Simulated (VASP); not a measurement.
# ScCu (Pm-3m) in VASP: a series of runs

Runs on ScCu. Level: PBEsol. Tasks: relaxation of cell and atoms.

Everything below comes from runs of VASP 6.6.1. Logs are shortened: lines on timing, memory, paths and dates and some standing lists are left out, and cuts for length are marked.

### 1 The cell of the first run

The structure is cubic, space group Pm-3m (No. 221). Conventional cell: a = 3.210 Å, b = 3.210 Å, c = 3.210 Å, α = 90.00°, β = 90.00°, γ = 90.00°. Within 3.7 Å of Sc (site symmetry m-3m) lie 8 Cu at 2.78 Å and 6 Sc at 3.21 Å. Cu (site symmetry m-3m) has 8 Sc at 2.78 Å and 6 Cu at 3.21 Å within 3.7 Å.

### 2 Relaxation of cell and atoms, PBEsol, target pressure 1 GPa, at which the enthalpy is minimised

Input file INCAR:

```
PREC = Accurate
ENCUT = 600
EDIFF = 1E-6
ISMEAR = -1
SIGMA = 0.1
LREAL = False
LASPH = True
NELM = 80
ALGO = Normal
ISIF = 3
LWAVE = False
LCHARG = False
GGA = PS
IBRION = 2
NSW = 100
EDIFFG = -0.002
PSTRESS = 10.0
```

Input file KPOINTS:

```
Automatic mesh
0
Gamma
  14 14 14
```

Input file POSCAR:

```
ScCu
1.0
    3.2100095799      0.0000000000      0.0000000000
    0.0000000000      3.2100095799      0.0000000000
    0.0000000000      0.0000000000      3.2100095799
Sc Cu
1 1
Direct
    0.5000000000      0.5000000000      0.5000000000
    0.0000000000      0.0000000000      0.0000000000
```

Potentials or basis: VASP PAW PBE potentials, release 64 (Sc_sv, Cu).

Command:

```bash
$ cat potpaw_PBE.64/Sc_sv/POTCAR potpaw_PBE.64/Cu/POTCAR > POTCAR
$ mpirun -np 1 vasp_std > vasp.out
```

OUTCAR:

```text
PREC = Accurate
   ENCUT = 600
   EDIFF = 1E-6
   ISMEAR = -1
   LREAL = False
   LASPH = True
   NELM = 80
   ISIF = 3
   GGA = PS
   IBRION = 2
   NSW = 100
   EDIFFG = -0.002
   PSTRESS = 10.0

 ion  position               nearest neighbor table
   1  0.500  0.500  0.500-   2 2.78   2 2.78   2 2.78   2 2.78   2 2.78   2 2.78   2 2.78   2 2.78

   2  0.000  0.000  0.000-   1 2.78   1 2.78   1 2.78   1 2.78   1 2.78   1 2.78   1 2.78   1 2.78

  LATTYP: Found a simple cubic cell.
 ALAT       =     3.2100095799

  Lattice vectors:

 A1 = (   3.2100095799,   0.0000000000,   0.0000000000)
 A2 = (   0.0000000000,   3.2100095799,   0.0000000000)
 A3 = (   0.0000000000,   0.0000000000,   3.2100095799)

Analysis of symmetry for initial positions (statically):
=====================================================================
 Subroutine PRICEL returns:
 Original cell was already a primitive cell.

 Routine SETGRP: Setting up the symmetry group for a
 simple cubic supercell.

 Subroutine GETGRP returns: Found 48 space group operations
 (whereof 48 operations were pure point group operations)
 out of a pool of 48 trial point group operations.

The static configuration has the point symmetry O_h .

Analysis of symmetry for dynamics (positions and initial velocities):
=====================================================================
 Subroutine PRICEL returns:
 Original cell was already a primitive cell.

 Routine SETGRP: Setting up the symmetry group for a
 simple cubic supercell.

 Subroutine GETGRP returns: Found 48 space group operations
 (whereof 48 operations were pure point group operations)
 out of a pool of 48 trial point group operations.

The dynamic configuration has the point symmetry O_h .

 Subroutine INISYM returns: Found 48 space group operations
 (whereof 48 operations are pure point group operations),
 and found     1 'primitive' translations

----------------------------------------------------------------------------------------

                                     Primitive cell

  volume of cell :      33.0765

  direct lattice vectors                    reciprocal lattice vectors
     3.210009580  0.000000000  0.000000000     0.311525550  0.000000000  0.000000000
[... 112 lines left out ...]
   LHFCALC =     F    Hartree Fock is set to
   AEXX    =    0.0000 exact exchange contribution
   IVDW    =     0    specifies the selected vdW correction
   LEPSILON=     F    determine dielectric tensor
   LRPA    =     F    only Hartree local field effects (RPA)
 conjugate gradient relaxation of ions
 non-spin polarized calculation
  energy-cutoff  :      600.00
  volume of cell :       33.08
 maximum number of plane-waves:      1141
 NGX is ok and might be reduce to    28
   NGX = 13   NGY = 13   NGZ = 13

--------------------------------------- Ionic step        1  -------------------------------------------

 number of electron      22.0000007 magnetization

 Free energy of the ion-electron system (eV)
  ---------------------------------------------------
  ext. energy  EPLUGINS =         0.00000000
  ---------------------------------------------------
  free energy    TOTEN  =       -11.46232255 eV

  energy without entropy =      -11.41400841  energy(sigma->0) =      -11.43816548

------------------------ aborting loop because EDIFF is reached ----------------------------------------

  FORCE on cell =-STRESS in cart. coord.  units (eV):
  Direction    XX          YY          ZZ          XY          YZ          ZX
  --------------------------------------------------------------------------------------
  -------------------------------------------------------------------------------------
  Total        0.0828906      0.0828906      0.0828906      0.0000000     -0.0000000      0.0000000
  in kB        4.0151070      4.0151070      4.0151070      0.0000000     -0.0000000      0.0000000
  external PRESSURE =      -5.9848930 kB  Pullay stress =      10.0000000 kB
[... 97 lines left out ...]
  energy  without entropy=      -11.4133550761  energy(sigma->0) =      -11.43741643

  enthalpy is  TOTEN    =       -11.2561871131 eV   P V=        0.2052906665

[... ionic steps 4 to 7 ...]

--------------------------------------- Ionic step        8  -------------------------------------------

 number of electron      22.0000004 magnetization

------------------------ aborting loop because EDIFF is reached ----------------------------------------
[... 71 lines left out ...]
--------------------------------------- Ionic step       10  -------------------------------------------

 number of electron      22.0000004 magnetization

 Free energy of the ion-electron system (eV)
  ---------------------------------------------------
  ext. energy  EPLUGINS =         0.00000000
  ---------------------------------------------------
  free energy    TOTEN  =       -11.46159821 eV

  energy without entropy =      -11.41347331  energy(sigma->0) =      -11.43753576

 E-fermi :   5.7556     XC(G=0): -11.4936

 val. band max:        5.7362793481   @ k =   0.2857   0.2143   0.0000
 cond. band min:       5.7590129941   @ k =   0.2857   0.2857   0.0714
 fundamental gap:      0.0227336460
 Fermi energy:         5.7556079993

 k-point     1 :       0.0000    0.0000    0.0000
  band No.  band energies     occupation
      1     -43.5702      2.00000
      2     -22.1712      2.00000
      3     -22.1712      2.00000
      4     -22.1712      2.00000
      5      -1.5099      2.00000
      6       1.7486      2.00000
      7       1.7486      2.00000
      8       2.6643      2.00000
      9       2.6643      2.00000
     10       2.6643      2.00000
     11       6.3050      0.00819
     12       6.3050      0.00819
     13       9.1366      0.00000
     14       9.1366      0.00000
[... 401 lines left out ...]
      2     -22.3847      2.00000
      3     -22.2562      2.00000
      4     -22.1425      2.00000
      5       0.8920      2.00000
      6       2.0380      2.00000
      7       2.3450      2.00000
      8       2.4757      2.00000
      9       2.6163      2.00000
     10       2.7001      2.00000
     11       5.0881      1.99748
     12       6.3890      0.00355
     13       7.0932      0.00000
     14       7.8113      0.00000
     15       8.7644      0.00000

 [... further k-points ...]

------------------------ aborting loop because EDIFF is reached ----------------------------------------

  FORCE on cell =-STRESS in cart. coord.  units (eV):
  Direction    XX          YY          ZZ          XY          YZ          ZX
  --------------------------------------------------------------------------------------
  -------------------------------------------------------------------------------------
  Total        0.2081688      0.2081688      0.2081688      0.0000000      0.0000000     -0.0000000
  in kB       10.1341419     10.1341419     10.1341419      0.0000000      0.0000000     -0.0000000
  external PRESSURE =       0.1341419 kB  Pullay stress =      10.0000000 kB
[... 21 lines left out ...]
  energy  without entropy=      -11.4134733121  energy(sigma->0) =      -11.43753576

  enthalpy is  TOTEN    =       -11.2561848454 eV   P V=        0.2054133687

 reached required accuracy - stopping structural energy minimisation
```

CONTCAR:

```text
ScCu
   1.00000000000000
     3.2046437873257605    0.0000000000000000   -0.0000000000000000
     0.0000000000000000    3.2046437873257605    0.0000000000000000
    -0.0000000000000000    0.0000000000000000    3.2046437873257605
  Sc              Cu
     1     1
Direct
     0.5000000000000000    0.5000000000000000    0.5000000000000000
     0.0000000000000000    0.0000000000000000    0.0000000000000000

  0.00000000E+00  0.00000000E+00  0.00000000E+00
  0.00000000E+00  0.00000000E+00  0.00000000E+00
```

Run time: 2.5 min. Hardware: 1 thread of Intel Xeon 6975P-C (Granite Rapids), shared host; peak memory 0.23 GiB.

Results:

| Property | Result |
| --- | --- |
| Free energy | -11.4616 eV |
| Relaxed volume | 16.46 Å³/atom |
| Relaxed cell | a = 3.205 Å, b = 3.205 Å, c = 3.205 Å, α = 90.00°, β = 90.00°, γ = 90.00° |
| Space group after relaxing (to 0.1 Å) | Pm-3m (No. 221) |
| Energy change on relaxing (the run minimises the enthalpy) | +0.4 meV/atom |
| Ionic steps | 10 |
| Pressure after relaxing | 1.0 GPa |
| Band gap on the k mesh | zero (bands 11 and 12 overlap by 2.09 eV) |

Step by step:
| step | energy change (eV) | largest force (eV/Å) | pressure (GPa) | volume (Å³) |
| --- | --- | --- | --- | --- |
| 1 | 0.0000 | 0.0000 | 0.40 | 33.08 |
| 2 | 0.0017 | 0.0000 | 1.73 | 32.78 |
| 3 | 0.0008 | 0.0000 | 0.89 | 32.89 |
| 4 | 0.0009 | 0.0000 | 1.12 | 32.88 |
| 5 | 0.0009 | 0.0000 | 1.12 | 32.88 |
| 6 | 0.0006 | 0.0000 | 0.80 | 32.94 |
| 7 | 0.0008 | 0.0000 | 1.04 | 32.90 |
| 8 | 0.0007 | 0.0000 | 1.03 | 32.91 |
| 9 | 0.0007 | 0.0000 | 0.85 | 32.92 |
| 10 | 0.0007 | 0.0000 | 1.01 | 32.91 |

Final structure:
```
Sc Cu
1.0
     3.20464    0.00000    0.00000
     0.00000    3.20464    0.00000
     0.00000    0.00000    3.20464
Sc Cu
1 1
Cartesian
  1.6023 1.6023 1.6023
  0.0000 0.0000 0.0000
```

Caveat: the cell is relaxed towards a set pressure, so the run minimises the enthalpy, not the energy; the PAW data sets were made with another functional, which shifts forces and pressure a little.

### 3 Relaxation of cell and atoms, PBEsol, target pressure 2 GPa, at which the enthalpy is minimised

Input file INCAR:

```
  ALGO = Normal
  EDIFF = 1E-6
  EDIFFG = -0.002
  ENCUT = 600
  GGA = PS
  IBRION = 2
  ISIF = 3
  ISMEAR = -1
  LASPH = True
  LCHARG = False
  LREAL = False
  LWAVE = False
  NELM = 100
  NSW = 100
  PREC = Accurate
  PSTRESS = 20.0
  SIGMA = 0.1
```

Input file KPOINTS:

```
k-points
0
Gamma
  14 14 14
```

POSCAR is that of step 2.

Potentials or basis: VASP PAW PBE potentials, release 64 (Sc_sv, Cu).

Command:

```bash
$ cat potpaw_PBE.64/Sc_sv/POTCAR potpaw_PBE.64/Cu/POTCAR > POTCAR
$ mpirun -np 1 vasp_std > vasp.out
```

It took 4 min on 1 thread of Intel Xeon 6975P-C (Granite Rapids), shared host; peak memory 0.23 GiB.

It converged, with:

```
Free energy                                                : -11.4584 eV
Relaxed volume                                             : 16.28 Å³/atom
Relaxed cell                                               : a = 3.193 Å, b = 3.193 Å, c = 3.193 Å, α = 90.00°, β = 90.00°, γ = 90.00°
Space group after relaxing (to 0.1 Å)                      : Pm-3m (No. 221)
Energy change on relaxing (the run minimises the enthalpy) : +2.0 meV/atom
Ionic steps                                                : 31
Pressure after relaxing                                    : 2.0 GPa
Band gap on the k mesh                                     : zero (bands 11 and 12 overlap by 2.12 eV)
```

Step by step:
| step | energy change (eV) | largest force (eV/Å) | pressure (GPa) | volume (Å³) |
| --- | --- | --- | --- | --- |
| 1 | 0.0000 | 0.0000 | 0.40 | 33.08 |
| 2 | 0.0082 | 0.0000 | 2.85 | 32.29 |
| 3 | 0.0037 | 0.0000 | 1.64 | 32.58 |
| 4 | 0.0049 | 0.0000 | 2.37 | 32.50 |
| 5 | 0.0043 | 0.0000 | 2.06 | 32.54 |
| 6 | 0.0041 | 0.0000 | 2.04 | 32.55 |
| 7 | 0.0039 | 0.0000 | 1.96 | 32.57 |
| 8 | 0.0039 | 0.0000 | 2.24 | 32.57 |
| 9 | 0.0039 | 0.0000 | 1.95 | 32.57 |
| 10 | 0.0039 | 0.0000 | 2.03 | 32.57 |
| 11 | 0.0039 | 0.0000 | 2.02 | 32.57 |
| 12 | 0.0039 | 0.0000 | 2.03 | 32.57 |
| 13 | 0.0039 | 0.0000 | 2.03 | 32.57 |
| 14 | 0.0039 | 0.0000 | 2.03 | 32.57 |
| 15 | 0.0039 | 0.0000 | 2.03 | 32.57 |
| 16 | 0.0039 | 0.0000 | 2.03 | 32.57 |
| 17 | 0.0039 | 0.0000 | 2.03 | 32.57 |
| 18 | 0.0039 | 0.0000 | 2.03 | 32.57 |
| 19 | 0.0039 | 0.0000 | 2.03 | 32.57 |
| 20 | 0.0039 | 0.0000 | 2.03 | 32.57 |
| 21 | 0.0039 | 0.0000 | 2.03 | 32.57 |
| 22 | 0.0039 | 0.0000 | 2.03 | 32.57 |
| 23 | 0.0039 | 0.0000 | 2.03 | 32.57 |
| 24 | 0.0039 | 0.0000 | 2.03 | 32.57 |
| 25 | 0.0039 | 0.0000 | 2.03 | 32.57 |
| 26 | 0.0039 | 0.0000 | 2.03 | 32.57 |
| 27 | 0.0039 | 0.0000 | 2.03 | 32.57 |
| 28 | 0.0039 | 0.0000 | 2.03 | 32.57 |
| 29 | 0.0039 | 0.0000 | 2.03 | 32.57 |
| 30 | 0.0039 | 0.0000 | 2.02 | 32.57 |
| 31 | 0.0039 | 0.0000 | 2.01 | 32.57 |

Final structure:
```xyz
2
Lattice="3.1935 0.0000 0.0000 0.0000 3.1935 0.0000 0.0000 0.0000 3.1935" Properties=species:S:1:pos:R:3 pbc="T T T"
Sc    1.5967    1.5967    1.5967
Cu    0.0000    0.0000    0.0000
```

Levels at points of the mesh, in eV from the Fermi level:
```csv
k point,band 8,band 9,band 10,band 11,band 12,band 13,band 14,band 15
"(0.00, 0.00, 0.00)",-3.12,-3.12,-3.12,0.55,0.55,3.42,3.42,3.42
"(0.50, 0.00, 0.00)",-3.23,-3.23,-3.01,-2.11,0.28,1.48,1.48,3.32
"(0.50, 0.50, 0.00)",-3.48,-2.75,-1.84,0.20,0.20,0.97,2.71,2.71
"(0.50, 0.50, 0.50)",-2.74,-2.74,-1.57,-1.57,-1.57,3.41,4.20,4.20
```

Caveat: the cell is relaxed towards a set pressure, so the run minimises the enthalpy, not the energy; the PAW data sets were made with another functional, which shifts forces and pressure a little.

### 4 Relaxation of cell and atoms, PBEsol, target pressure 4 GPa, at which the enthalpy is minimised

Input file INCAR:

```
PREC = Accurate ; ENCUT = 600
EDIFF = 1E-6 ; ISMEAR = -1
SIGMA = 0.1 ; LREAL = False
LASPH = True ; NELM = 100
ALGO = Normal ; ISIF = 3
LWAVE = False ; LCHARG = False
GGA = PS ; IBRION = 2
NSW = 100 ; EDIFFG = -0.002
PSTRESS = 40.0
```

Input file KPOINTS:

```
Automatic mesh
0
Gamma
  14 14 14
```

POSCAR is that of step 3.

Command:

```bash
$ cat potpaw_PBE.64/Sc_sv/POTCAR potpaw_PBE.64/Cu/POTCAR > POTCAR
$ mpirun -np 1 vasp_std > vasp.out
```

Run time: 2 min. Hardware: 1 thread of Intel Xeon 6975P-C (Granite Rapids), shared host; peak memory 0.23 GiB.

The run converged. Its results:

| Item | Value |
| --- | --- |
| Free energy | -11.4480 eV |
| Relaxed volume | 16.00 Å³/atom |
| Relaxed cell | a = 3.175 Å, b = 3.175 Å, c = 3.175 Å, α = 90.00°, β = 90.00°, γ = 90.00° |
| Space group after relaxing (to 0.1 Å) | Pm-3m (No. 221) |
| Energy change on relaxing (the run minimises the enthalpy) | +7.2 meV/atom |
| Ionic steps | 8 |
| Pressure after relaxing | 4.0 GPa |
| Band gap on the k mesh | zero (bands 11 and 12 overlap by 2.17 eV) |

The path:
| step | energy change (eV) | largest force (eV/Å) | pressure (GPa) | volume (Å³) |
| --- | --- | --- | --- | --- |
| 1 | 0.0000 | 0.0000 | 0.40 | 33.08 |
| 2 | 0.0360 | 0.0000 | 6.47 | 31.33 |
| 3 | 0.0147 | 0.0000 | 4.06 | 31.99 |
| 4 | 0.0142 | 0.0000 | 3.89 | 32.01 |
| 5 | 0.0142 | 0.0000 | 3.89 | 32.01 |
| 6 | 0.0143 | 0.0000 | 3.90 | 32.00 |
| 7 | 0.0143 | 0.0000 | 3.91 | 32.00 |
| 8 | 0.0143 | 0.0000 | 3.98 | 32.00 |

Final structure:
```xyz
2
Lattice="3.1750 0.0000 0.0000 0.0000 3.1750 0.0000 0.0000 0.0000 3.1750" Properties=species:S:1:pos:R:3 pbc="T T T"
Sc    1.5875    1.5875    1.5875
Cu    3.1750    0.0000    0.0000
```

Levels at points of the mesh, in eV from the Fermi level:
| k point | band 7 | band 8 | band 9 | band 10 | band 11 | band 12 | band 13 | band 14 | band 15 |
| --- | --- | --- | --- | --- | --- | --- | --- | --- | --- |
| (0.00, 0.00, 0.00) | -4.13 | -3.17 | -3.17 | -3.17 | 0.56 | 0.56 | 3.49 | 3.49 | 3.49 |
| (0.50, 0.00, 0.00) | -3.43 | -3.28 | -3.28 | -3.05 | -2.12 | 0.27 | 1.49 | 1.49 | 3.38 |
| (0.50, 0.50, 0.00) | -3.53 | -3.53 | -2.79 | -1.86 | 0.22 | 0.22 | 0.99 | 2.76 | 2.76 |
| (0.50, 0.50, 0.50) | -3.65 | -2.77 | -2.77 | -1.62 | -1.62 | -1.62 | 3.50 | 4.29 | 4.29 |

Caveat: the cell is relaxed towards a set pressure, so the run minimises the enthalpy, not the energy; the PAW data sets were made with another functional, which shifts forces and pressure a little.

### 5 The runs side by side

```csv
cell,gap on the mesh (eV),pressure (GPa)
relaxed to 1 GPa,none,1.0
relaxed to 2 GPa,none,2.0
relaxed to 4 GPa,none,4.0
```

Alike in all rows: task relaxation of cell and atoms; level PBEsol; potentials or basis VASP PAW PBE potentials, release 64 (Sc_sv, Cu); no spin polarisation; k mesh 14 × 14 × 14; cutoff (eV) 600; smearing fermi-dirac 0.1 eV.

Caveats: the cell is relaxed towards a set pressure, so the run minimises the enthalpy, not the energy; the PAW data sets were made with another functional, which shifts forces and pressure a little.

Total energies depend on the potentials used, so only differences within one code and one set of settings carry meaning.

The gap in the log of VASP goes by the Fermi energy; the results here count the filled bands.